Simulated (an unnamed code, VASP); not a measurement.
## Be3N2 in two plane-wave programs

Aim: how closely do two programs agree when they are given the same cell, functional and k mesh? Of the first pair: The cell is taken from a series of runs on this material, whose earlier steps may have relaxed, scaled, displaced or heated it; both programs get it as it stands.

Main program and level: unnamed code; plane waves, with VASP 6.6.1 beside it; PBEsol.

### Step 1. Set-up

The structure is monoclinic, space group C2 (No. 5). The conventional cell has a = 4.691 Å, b = 2.975 Å, c = 4.681 Å, α = 90.00°, β = 96.37°, γ = 90.00°. Nearest to Be lie 4 N at 1.80 to 1.93 Å. Be has 4 N at 1.68 to 1.81 Å nearest. Nearest to N lie 6 Be at 1.68 to 1.93 Å. Farther neighbours and most contacts between anions are not listed.

Coordinates:

```cif
data_structure
_symmetry_space_group_name_H-M 'P 1'
_symmetry_Int_Tables_number 1
_cell_length_a 2.7772
_cell_length_b 2.7772
_cell_length_c 4.6813
_cell_angle_alpha 95.380
_cell_angle_beta 95.380
_cell_angle_gamma 64.764
_cell_volume 32.46
loop_
_atom_site_label
_atom_site_type_symbol
_atom_site_fract_x
_atom_site_fract_y
_atom_site_fract_z
_atom_site_occupancy
Be1 Be 0.10293 0.89707 0.00000 1
Be2 Be 0.64531 0.67285 0.35618 1
Be3 Be 0.32715 0.35469 0.64382 1
N4 N 0.27145 0.33381 0.25528 1
N5 N 0.66619 0.72855 0.74472 1
```

### Step 2. VASP: relaxation of cell and atoms, PBEsol, pair 1

The relaxed volume is the usual yardstick between codes: in a stiff, nearly cubic crystal its relative difference is about their pressure difference at one cell divided by the bulk modulus.

Lines of VASP's logs that name or quote its potential files are left out.

INCAR reads:

```
SYSTEM = Be3N2
PREC = Accurate
ENCUT = 600
EDIFF = 1E-07
NELM = 120
ISMEAR = 0
SIGMA = 0.01
LREAL = .FALSE.
ALGO = Normal
GGA = PS
NBANDS = 14
LORBIT = 11
LWAVE = .FALSE.
LCHARG = .FALSE.
ISIF = 3
IBRION = 2
NSW = 80
EDIFFG = -0.005
LASPH = .TRUE.
GGA_COMPAT = .FALSE.
NELMIN = 4
EFERMI = MIDGAP
KPAR = 2
```

POSCAR reads:

```
Be3N2
1.0
    2.3453570000     -1.4873730000      0.0000000000
    2.3453570000      1.4873730000      0.0000000000
   -0.5197700000      0.0000000000      4.6523160000
Be N
3 2
Direct
    0.1029260986      0.8970739014      0.0000000000
    0.6453134439      0.6728472232      0.3561774394
    0.3271523504      0.3546861298      0.6438225606
    0.2714471315      0.3338067414      0.2552771566
    0.6661930454      0.7285526553      0.7447228434
```

KPOINTS reads:

```
Automatic mesh
0
Gamma
8 8 6
0 0 0
```

Potentials, in the order of the species: Be and N (PBE family, release 64).

Run with:

```console
$ mpirun -np 2 vasp_std
```

Numbers of over 12 decimals in the logs are rounded to 6 here.

Log:

```text
[banner, memory and clock lines left out]
running    2 mpi-ranks, on    1 nodes
 distrk:  each k-point on    1 cores,    2 groups
 distr:  one band on    1 cores,    1 groups

 POSCAR found type information on POSCAR BeN
 POSCAR found :  2 types and       5 ions
|                                                                             |
|               ----> ADVICE to this user running VASP <----                  |
|                                                                             |
|     You enforced a specific xc type in the INCAR file but a different       |
|     [... a line on the potential file left out ...]
|     I HOPE YOU KNOW WHAT YOU ARE DOING!                                     |
|                                                                             |

 LDA part: xc-table for (Slater+PW92), standard interpolation
 POSCAR, INCAR and KPOINTS ok, starting setup
 FFT: planning ... GRIDC
 FFT: planning ... GRID_SOFT
 FFT: planning ... GRID
 WAVECAR not read
 entering main loop
       N       E                     dE             d eps       ncg     rms          rms(c)
DAV:   1     0.544264401813E+02    0.54426E+02   -0.84223E+03  3192   0.118E+03
DAV:   2    -0.323576995649E+02   -0.86784E+02   -0.78474E+02  4502   0.271E+02
DAV:   3    -0.365043257449E+02   -0.41466E+01   -0.41163E+01  4530   0.581E+01
DAV:   4    -0.365514314631E+02   -0.47106E-01   -0.47084E-01  3738   0.682E+00
DAV:   5    -0.365521649789E+02   -0.73352E-03   -0.73333E-03  4536   0.710E-01    0.883E+00
DAV:   6    -0.341458459241E+02    0.24063E+01   -0.57910E+00  4332   0.190E+01    0.336E+00
DAV:   7    -0.340776041849E+02    0.68242E-01   -0.35425E-01  4440   0.504E+00    0.239E+00
DAV:   8    -0.340502201438E+02    0.27384E-01   -0.69182E-02  4216   0.266E+00    0.576E-01
DAV:   9    -0.340458600411E+02    0.43601E-02   -0.12990E-02  4260   0.109E+00    0.126E-01
DAV:  10    -0.340459256111E+02   -0.65570E-04   -0.62015E-04  4316   0.233E-01    0.591E-02
DAV:  11    -0.340459345486E+02   -0.89375E-05   -0.30221E-05  4074   0.484E-02    0.236E-02
DAV:  12    -0.340459345327E+02    0.15934E-07   -0.96825E-06  4290   0.250E-02    0.325E-03
DAV:  13    -0.340459346187E+02   -0.85980E-07   -0.46160E-07  4092   0.698E-03
   1 F= -.34045935E+02 E0= -.34045935E+02  d E =-.340459E+02
[...]
2 F= -.34046038E+02 E0= -.34046038E+02  d E =-.103310E-03
[...]
3 F= -.34046061E+02 E0= -.34046061E+02  d E =-.126252E-03
[...]
4 F= -.34046070E+02 E0= -.34046070E+02  d E =-.955849E-05
[...]
5 F= -.34046072E+02 E0= -.34046072E+02  d E =-.111365E-04
[...]
6 F= -.34046079E+02 E0= -.34046079E+02  d E =-.735083E-05
[...]
7 F= -.34046088E+02 E0= -.34046088E+02  d E =-.161248E-04
 curvature:  -2.82 expect dE=-0.252E-04 dE for cont linesearch -0.903E-08
 trial: gam= 0.73585 g(F)=  0.542E-05 g(S)=  0.352E-05 ort = 0.249E-06 (trialstep = 0.124E+01)
 search vector abs. value=  0.198E-04
 bond charge predicted
       N       E                     dE             d eps       ncg     rms          rms(c)
DAV:   1    -0.340460987380E+02   -0.10597E-04   -0.25835E-03  3216   0.419E-01    0.152E-02
DAV:   2    -0.340460963228E+02    0.24152E-05   -0.34228E-05  4554   0.527E-02    0.751E-03
DAV:   3    -0.340460949973E+02    0.13255E-05   -0.24915E-06  3840   0.137E-02    0.255E-03
DAV:   4    -0.340460948384E+02    0.15890E-06   -0.33038E-07  4440   0.556E-03    0.958E-04
DAV:   5    -0.340460948290E+02    0.93812E-08   -0.36086E-08  2370   0.190E-03
   8 F= -.34046095E+02 E0= -.34046095E+02  d E =-.669712E-05
 trial-energy change:   -0.000007  1 .order   -0.000007   -0.000011   -0.000002
 step:   1.4977(harm=  1.4977)  dis= 0.00078  next Energy=   -34.046095 (dE=-0.683E-05)
 reached required accuracy - stopping structural energy minimisation
```

From OUTCAR (step 2):

```text
ion  position               nearest neighbor table
   1  0.103  0.897  0.000-   4 1.80   5 1.80   5 1.93   4 1.93   2 2.09   3 2.09
   2  0.645  0.673  0.356-   4 1.68   4 1.69   4 1.77   5 1.81   1 2.09   3 2.12   3 2.12   3 2.12

  LATTYP: Found a base centered monoclinic cell.
 ALAT       =     4.6907140000
 B/A-ratio  =     0.6341776540
 C/A-ratio  =     0.9979847524
 COS(beta)  =    -0.1110320477

 Subroutine GETGRP returns: Found  2 space group operations
 (whereof  2 operations were pure point group operations)

The static configuration has the point symmetry C_2 .

 Found    114 irreducible k-points:

   k-points           NKPTS =    114   k-points in BZ     NKDIM =    114   number of bands    NBANDS=     14

   dimension x,y,z NGX =    24 NGY =   24 NGZ =   40
   dimension x,y,z NGXF=    48 NGYF=   48 NGZF=   80

   ENCUT  =  600.0 eV  44.10 Ry    6.64 a.u.   5.55  5.55  9.35*2*pi/ulx,y,z

   NELECT =      16.0000    total number of electrons

 k-points in reciprocal lattice and weights: Automatic mesh
   0.00000000  0.00000000  0.00000000       0.003
   0.12500000 -0.00000000 -0.00000000       0.010
   0.25000000 -0.00000000 -0.00000000       0.010
   0.37500000 -0.00000000  0.00000000       0.010
   0.50000000 -0.00000000 -0.00000000       0.005
   0.12500000  0.12500000 -0.00000000       0.005
   0.25000000  0.12500000  0.00000000       0.010
   0.37500000  0.12500000  0.00000000       0.010
   0.50000000  0.12500000  0.00000000       0.010
[...]
-0.37500000  0.37500000  0.50000000       0.005
   0.50000000  0.50000000  0.50000000       0.003

 average (electrostatic) potential at core
       1 -32.4640       2 -31.6650       3 -31.6650       4 -60.3899       5 -60.3899

 E-fermi :   8.5098

 k-point     1 :       0.0000    0.0000    0.0000
  band No.  band energies     occupation
    ...
      4       4.6847      2.00000
      5       5.4879      2.00000
      6       6.1643      2.00000
      7       6.4691      2.00000
      8       6.6795      2.00000
      9      12.9300      0.00000
     10      13.2040      0.00000
     11      14.8159      0.00000
     12      17.3938      0.00000
     13      17.5483      0.00000
    ...

 k-point     2 :       0.1250   -0.0000   -0.0000
  band No.  band energies     occupation
    ...
      4       3.7453      2.00000
      5       4.9238      2.00000
      6       5.4793      2.00000
      7       6.1745      2.00000
      8       6.5007      2.00000
      9      13.2996      0.00000
     10      13.6338      0.00000
     11      14.9628      0.00000
     12      17.1725      0.00000
     13      17.4827      0.00000
    ...

 k-point     3 :       0.2500   -0.0000   -0.0000
  band No.  band energies     occupation
    ...
      4       1.7918      2.00000
      5       3.5454      2.00000
      6       4.2354      2.00000
      7       5.6620      2.00000
      8       5.9760      2.00000
      9      13.3580      0.00000
     10      13.9615      0.00000
     11      15.3070      0.00000
     12      16.5755      0.00000
     13      17.2517      0.00000
    ...

  Total        0.0071840     -0.0005063     -0.0022884      0.0000000      0.0000000      0.0048107
  in kB        0.3539976     -0.0249483     -0.1127611      0.0000000      0.0000000      0.2370494
  external PRESSURE =       0.0720961 kB  Pullay stress =       0.0000000 kB

  energy-cutoff  :      600.00
  volume of cell :       32.51
      direct lattice vectors                 reciprocal lattice vectors
     2.347860117 -1.487152028  0.001449207     0.212945268 -0.336213104  0.023667040
     2.347860117  1.487152028  0.001449207     0.212945268  0.336213104  0.023667040
    -0.517449712  0.000000000  4.655777240    -0.000132567  0.000000000  0.214772175

 POSITION                                       TOTAL-FORCE (eV/Angst)
 -----------------------------------------------------------------------------------
      1.83041      1.18437      4.65723         0.000000      0.000716      0.000000
      2.91133      0.04066      1.65905         0.000547     -0.001580      0.001824
      1.26694      0.04066      2.99962        -0.000547     -0.001580     -0.001824
      1.29043      0.09134      1.18885         0.000025      0.001222      0.001492
      2.88784      0.09134      3.46982        -0.000025      0.001222     -0.001492
 -----------------------------------------------------------------------------------
    total drift:                                0.000611      0.000040     -0.000014

  FREE ENERGIE OF THE ION-ELECTRON SYSTEM (eV)
  ---------------------------------------------------
  free  energy   TOTEN  =       -34.0460948290 eV

  energy  without entropy=      -34.0460948290  energy(sigma->0) =      -34.04609483

 reached required accuracy - stopping structural energy minimisation

 total charge
# of ion       s       p       d       tot
------------------------------------------
    1        0.367   0.648   0.000   1.015
    2        0.461   0.927   0.000   1.388
    3        0.461   0.927   0.000   1.388
    4        1.203   2.637   0.000   3.840
    5        1.203   2.637   0.000   3.840
--------------------------------------------------
tot          3.697   7.776   0.000  11.472

[... 3 further parts left out ...]
```

CONTCAR:

```
Be3N2
   1.00000000000000
     2.3478601166780049   -1.4871520284788449    0.0014492065582775
     2.3478601166780049    1.4871520284788449    0.0014492065582775
    -0.5174497118239012    0.0000000000000000    4.6557772398391926
  Be              N
     3     2
Direct
     0.1017980078820341    0.8982019921179659    1.0000000000000000
     0.6455471547468379    0.6728901382343537    0.3559321967260403
     0.3271094353656465    0.3544524189531643    0.6440678032739597
     0.2722168474666348    0.3336391624611520    0.2551611822114028
     0.6663606243388447    0.7277829393333619    0.7448388177885972
```

The run keeps the 2 symmetry operations of its start, so it cannot find a distortion of lower symmetry.

### Step 3. The unnamed code: relaxation of cell and atoms, PBEsol, pair 1

The unnamed code runs on its default PAW (the set named soft_2) files.

The same cell, functional and mesh now go to the unnamed code, which takes its cutoff from its data sets.

input.yaml reads:

```yaml
crystal:
  lattice:
    - [2.3453566115, -1.4873733922, 0.0]
    - [2.3453566115, 1.4873733922, 0.0]
    - [-0.5197704999, 0.0, 4.6523159827]
  atoms:
    - { symbol: Be, position: [0.1029260914, 0.8970739086, 0.0] }
    - { symbol: Be, position: [0.6453136393, 0.6728475078, 0.3561774139] }
    - { symbol: Be, position: [0.3271524922, 0.3546863607, 0.6438225861] }
    - { symbol: "N", position: [0.2714471711, 0.3338067005, 0.2552771309] }
    - { symbol: "N", position: [0.6661932995, 0.7285528289, 0.7447228691] }
kpoints:
  mp_grid: { grid: [8, 8, 6] }
hamiltonian:
  xc: pbesol
scf:
  occupations: { method: fixed }
output:
  forces: true
  stress: true
  eigenvalues: true
relax:
  adjacent_minimum: "off"
  f_tol: 0.001
  max_steps: 60
  cell: { stress_tol: 0.01 }
```

Run with:

```console
$ dft run input.yaml --threads 4 --pin off --max-ram 7168MiB --backend cpu --events-out ev --progress --plain --runs-dir out
```

Log:

```text
Engine: dft, aarch64-unknown-linux-gnu
Pseudopotentials: kind: paw
Pseudopotential: Be, paw, valence charge 2, recommended cutoff 420 eV (normal), Be.paw
Pseudopotential: N, paw, valence charge 5, recommended cutoff 420 eV (normal), N.paw
Functional definition: PBEsol
  exchange = pbesol_x
  correlation = pbesol_c
Crystal: 5 atoms, lattice volume = 32.458 Å³
Basis set: ecut = 420 eV, 641 PW (Γ), exchange–correlation on 40×40×64 points (8 copies of the dense FFT grid, shifted against one another)
Bands: 13, of which v1, the nominal top of the filled ones, is band 8 counted from 1 (7 counted from 0)
Symmetry: 2 space group operations
Space group: C2 (ITA 5), of the structure as read, at distance tolerance 3.2e-5 Å
k-points: 114 of 384 (time reversal used)
Non-local potential: Be, projectors of the file, l = 0: 2, l = 1: 2, l = 2: 1
Non-local potential: N, projectors of the file, l = 0: 2, l = 1: 2, l = 2: 1
PAW form: soft (Blöchl's): semilocal exchange-correlation on the pseudo side does not see the compensation charge
PAW frozen core: Be, regenerated for the run's functional, and the local potential with it (the file was generated under x = pbe(κ = 0.804, μ = 0.219515), c = pbe(β = 0.066725))
PAW frozen core: N, regenerated for the run's functional, and the local potential with it (the file was generated under x = pbe(κ = 0.804, μ = 0.219515), c = pbe(β = 0.066725))
PAW one-centre angular grid: Be, 110 points (default); XC on 64 Gauss nodes
PAW one-centre angular grid: N, 110 points (default); XC on 64 Gauss nodes
Initial density: superposition of atomic densities (neutral atoms: chi_scale 0, normalization atom), corrected by the library's trained network
Initial wavefunctions: pseudopotential atomic-orbital guess
Functional: x = pbesol(κ = 0.804, μ = 0.123457), c = pbesol(β = 0.046)
SCF iter   1: F=—  HF=-1032.858006 eV  |F-HF|=—  |Δ(HF+E_count)|=         —  Δρ=1.07e-2  dr2=3.71e-2  ethr=1.77e-3  ⟨swp⟩=5.1  Hψ=8050  notcnv=0  defer=337
preconditioner: auto → none  [insulator: Δε(μ)=3.566 eV  Ē_g=14.798 eV  n_scr=2 (ndim 8)  ℏωp=26.1 eV  f_vac=0.000  ε∞_Penn≈4.1]
SCF iter   2: F=—  HF=-1032.847903 eV  |F-HF|=—  |Δ(HF+E_count)|=   1.01e-2  Δρ=3.70e-3  dr2=3.43e-3  ethr=2.32e-4  ⟨swp⟩=2.7  Hψ=3406  notcnv=0  defer=342
SCF iter   3: F=—  HF=-1032.846750 eV  |F-HF|=—  |Δ(HF+E_count)|=   1.15e-3  Δρ=9.53e-4  dr2=1.67e-4  ethr=2.14e-5  ⟨swp⟩=2.0  Hψ=2290  notcnv=0  defer=342
SCF iter   4: F=—  HF=-1032.846668 eV  |F-HF|=—  |Δ(HF+E_count)|=   8.19e-5  Δρ=1.31e-4  dr2=1.16e-5  ethr=1.04e-6  ⟨swp⟩=2.0  Hψ=2265  notcnv=0  defer=183
SCF iter   5: F=—  HF=-1032.846619 eV  |F-HF|=—  |Δ(HF+E_count)|=   4.92e-5  Δρ=4.36e-5  dr2=2.71e-7  ethr=7.27e-8  ⟨swp⟩=2.0  Hψ=1954  notcnv=0  defer=116
SCF iter   6: F=-1032.846619 eV  HF=-1032.846619 eV  |F-HF|=1.92e-9  |Δ(HF+E_count)|=   2.77e-8  Δρ=7.66e-6  dr2=1.00e-8  ethr=6.25e-10  ⟨swp⟩=8.5  Hψ=7211  notcnv=0
SCF 1 converged in 6 iterations: F = -1032.846619 eV  dr2 = 1.00e-8
  greatest PAW one-centre occupation: 0.779 electrons in one spin orbital (limit 2), on the N atom at site 4 (counted from 0), in its partial waves of l = 0
relax step   1: F+E_penalty+E_count = -1032.84661899 eV  Δ(F+E_penalty+E_count) = +0.000e0 eV  max|allowed force component| = 1.093e-4 eV/Å  Δτ_max = 0.0000 Å  P = +0.001 GPa  Ω = 32.458 Å³  (6 SCF iters, dr2 threshold 1.00e-7 eV, accepted)
Initial density: handed on by an earlier stage of this run
Initial wavefunctions: pseudopotential atomic-orbital guess (no wavefunctions were taken with the density)
iter 1 solved again at ethr=3.69e-8 eV; its pass at ethr=3.10e-3 eV (dr2=5.90e-6 eV) is discarded
SCF iter   1: F=—  HF=-1032.846666 eV  |F-HF|=—  |Δ(HF+E_count)|=         —  Δρ=7.19e-6  dr2=7.22e-9  ethr=3.69e-8  ⟨swp⟩=3.1  Hψ=11998  notcnv=0  defer=342
preconditioner: auto → none  [insulator: Δε(μ)=3.677 eV  Ē_g=14.847 eV  n_scr=2 (ndim 8)  ℏωp=26.1 eV  f_vac=0.000  ε∞_Penn≈4.1]
SCF iter   2: F=—  HF=-1032.846619 eV  |F-HF|=—  |Δ(HF+E_count)|=   4.67e-5  Δρ=4.30e-6  dr2=4.09e-9  ethr=4.51e-11  ⟨swp⟩=3.2  Hψ=2621  notcnv=0  defer=124
SCF iter   3: F=—  HF=-1032.846619 eV  |F-HF|=—  |Δ(HF+E_count)|=  1.22e-10  Δρ=1.99e-6  dr2=1.22e-9  ethr=2.56e-11  ⟨swp⟩=2.0  Hψ=2042  notcnv=0  defer=124
SCF iter   4: F=—  HF=-1032.846619 eV  |F-HF|=—  |Δ(HF+E_count)|=  2.18e-10  Δρ=3.42e-7  dr2=1.60e-11  ethr=7.62e-12  ⟨swp⟩=2.2  Hψ=1971  notcnv=0  defer=124
SCF iter   5: F=-1032.846619 eV  HF=-1032.846619 eV  |F-HF|=6.82e-13  |Δ(HF+E_count)|=  5.91e-12  Δρ=8.57e-8  dr2=1.76e-12  ethr=1.00e-12  ⟨swp⟩=8.5  Hψ=8279  notcnv=0
SCF 2 converged in 5 iterations: F = -1032.846619 eV  dr2 = 1.76e-12
relax step   2: F+E_penalty+E_count = -1032.84661899 eV  Δ(F+E_penalty+E_count) = -1.960e-9 eV  max|allowed force component| = 1.176e-4 eV/Å  Δτ_max = 0.0000 Å  P = +0.000 GPa  Ω = 32.458 Å³  stress off target by 7.83e-3 GPa  SCF on the basis re-selected at this cell (its energy is not comparable with the rows above)  (5 SCF iters)
basis re-selected at this cell: Δ(F+E_penalty+E_count) = -1.960e-9 eV, ΔP = -0.000 GPa vs the last step (what re-selecting the basis moved, of the pressure what is left beyond the Pulay correction that the steps carried, after the strain that the cell walked since its last selection, with what the two solves' SCF thresholds leave and, on support functions, any second-order correction that the steps lacked; it is no m [...]
SCF converged after 5 iterations
Free energy (F): -1032.846619 eV
Harris-Foulkes:  -1032.846619 eV  (|F-HF|=6.82e-13)
Internal energy: -1032.846619 eV  (E = F + TS)
E sigma→0 (E₀):  -1032.846619 eV
Fermi energy:    8.820501 eV
--- Per-component energies (eV) ---
  E_band       = 37.493711
  E_kinetic    = 332.496422
  E_local      = -381.061964  (includes V_loc(G=0)·N_el)
  E_nonlocal   = 104.558862
  E_hartree    = 121.617617
  E_xc         = -181.070932
  E_vxc        = -218.641540  (∫ρ·V_xc dr)
  E_paw        = -417.259040  (= ΣΔE_a)
  E_vpaw       = -43.093487  (= ΣTr[D̂ρ^β])
  E_aug_tail   = 0.000191  (compensation charges beyond the density's cutoff)
  E_ewald      = -612.212568
  E_core_change = 0.084792  (= ΣΔE_core)
  E_smearing   = -0.000000  (= −TS)
  E_closure    = -0.000000  (closes the sum)
  Σ components = -1032.846619   (vs F -1032.846619, Δ=0.00e0)
--- Forces (eV/Å), atoms counted from 1 ---
  atom   1  Be    -0.00000000    -0.00001198     0.00000000
  atom   2  Be    -0.00008706    -0.00000315    -0.00011764
  atom   3  Be     0.00008706    -0.00000315     0.00011764
  atom   4  N     -0.00004504     0.00000859     0.00009085
  atom   5  N      0.00004504     0.00000859    -0.00009085
  max |Σ_I F_I| component: 1.11e-6 eV/Å
--- Stress (GPa, compression-positive) ---
       -0.001742       0.000000      -0.006578
        0.000000       0.003782      -0.000000
       -0.006570      -0.000000      -0.000739
  P = ⅓ Tr σ = 0.0004 GPa (0.004 kbar)
--- Band table (eV; the first three rows and the last of 114) ---
  k-point 0: bands = [... 4 lower, 7.6237, 8.3050, 8.6121, 8.8205, 15.0878, 15.3555, 16.9835, 19.5572, ... 1 higher]
  k-point 1: bands = [... 4 lower, 7.6211, 7.8683, 8.4426, 8.6271, 15.1462, 15.6716, 17.0720, 19.2805, ... 1 higher]
  k-point 2: bands = [... 4 lower, 7.1634, 7.6497, 8.1653, 8.5353, 15.0183, 16.6017, 17.3113, 18.7846, ... 1 higher]
  k-point 113: bands = [... 4 lower, 4.8750, 5.7012, 5.7967, 6.5342, 13.6215, 13.9935, 16.7763, 18.5626, ... 1 higher]
--- Relaxed structure (1 steps of the walk, 1 accepted, 1 SCFs on fresh bases) ---
  F+E_penalty+E_count = -1032.84661899 eV   max|allowed force component| = 1.176e-4 eV/Å   (the final SCF, on the basis selected at the relaxed cell)
  cell:  # Å, volume = 32.4585 Å³
    - [2.3453566115, -1.4873733922, 0.0]
    - [2.3453566115, 1.4873733922, 0.0]
    - [-0.5197704999, 0.0, 4.6523159827]
  atoms:
    - { symbol: Be, position: [0.102926, 0.897074, 0.0] }
    - { symbol: Be, position: [0.645314, 0.6728475078, 0.3561774139] }
    - { symbol: Be, position: [0.327152, 0.3546863607, 0.6438225861] }
    - { symbol: N, position: [0.271447, 0.333807, 0.2552771309] }
    - { symbol: N, position: [0.666193, 0.7285528289, 0.7447228691] }
```

It took 3.7 s on 4 threads of Arm Neoverse V1, shared host; peak memory 0.37 GiB.

### Step 4. Differences

Known differences besides the potentials themselves: fixed occupations in the unnamed code, narrow Gaussian smearing in VASP; the cutoff is 420 eV in the unnamed code and 600 eV in VASP; the unnamed code makes its cores anew for this functional, VASP keeps those of its PBE data sets; the unnamed code adds a Pulay correction to the stress that steers its cell, VASP none. Total energies have different zeros and are not compared.

Compared:

```csv
quantity,unnamed code,VASP,difference
volume (Å³),32.46,32.51,-0.17 %
"edge a after relaxation, in the typed setting (Å)",2.777,2.779,-0.07 %
"edge c after relaxation, in the typed setting (Å)",4.681,4.684,-0.07 %
```

[end of part 1 of 2]

[Lines on the potential files, build, host, timing and source positions are cut from VASP's logs without a mark.]

[Logs are printed without paths, hosts, clocks, repeated set-up lines and the standing remarks that a program may print on its own settings, such as how far it seeks lower states.]

[Hosts, paths, dates, database ids (printed as entryN), source tags and the programs' standing remarks are cut or masked in the printed files.]

[VASP runs that did not converge can be left out without a line of their own.]
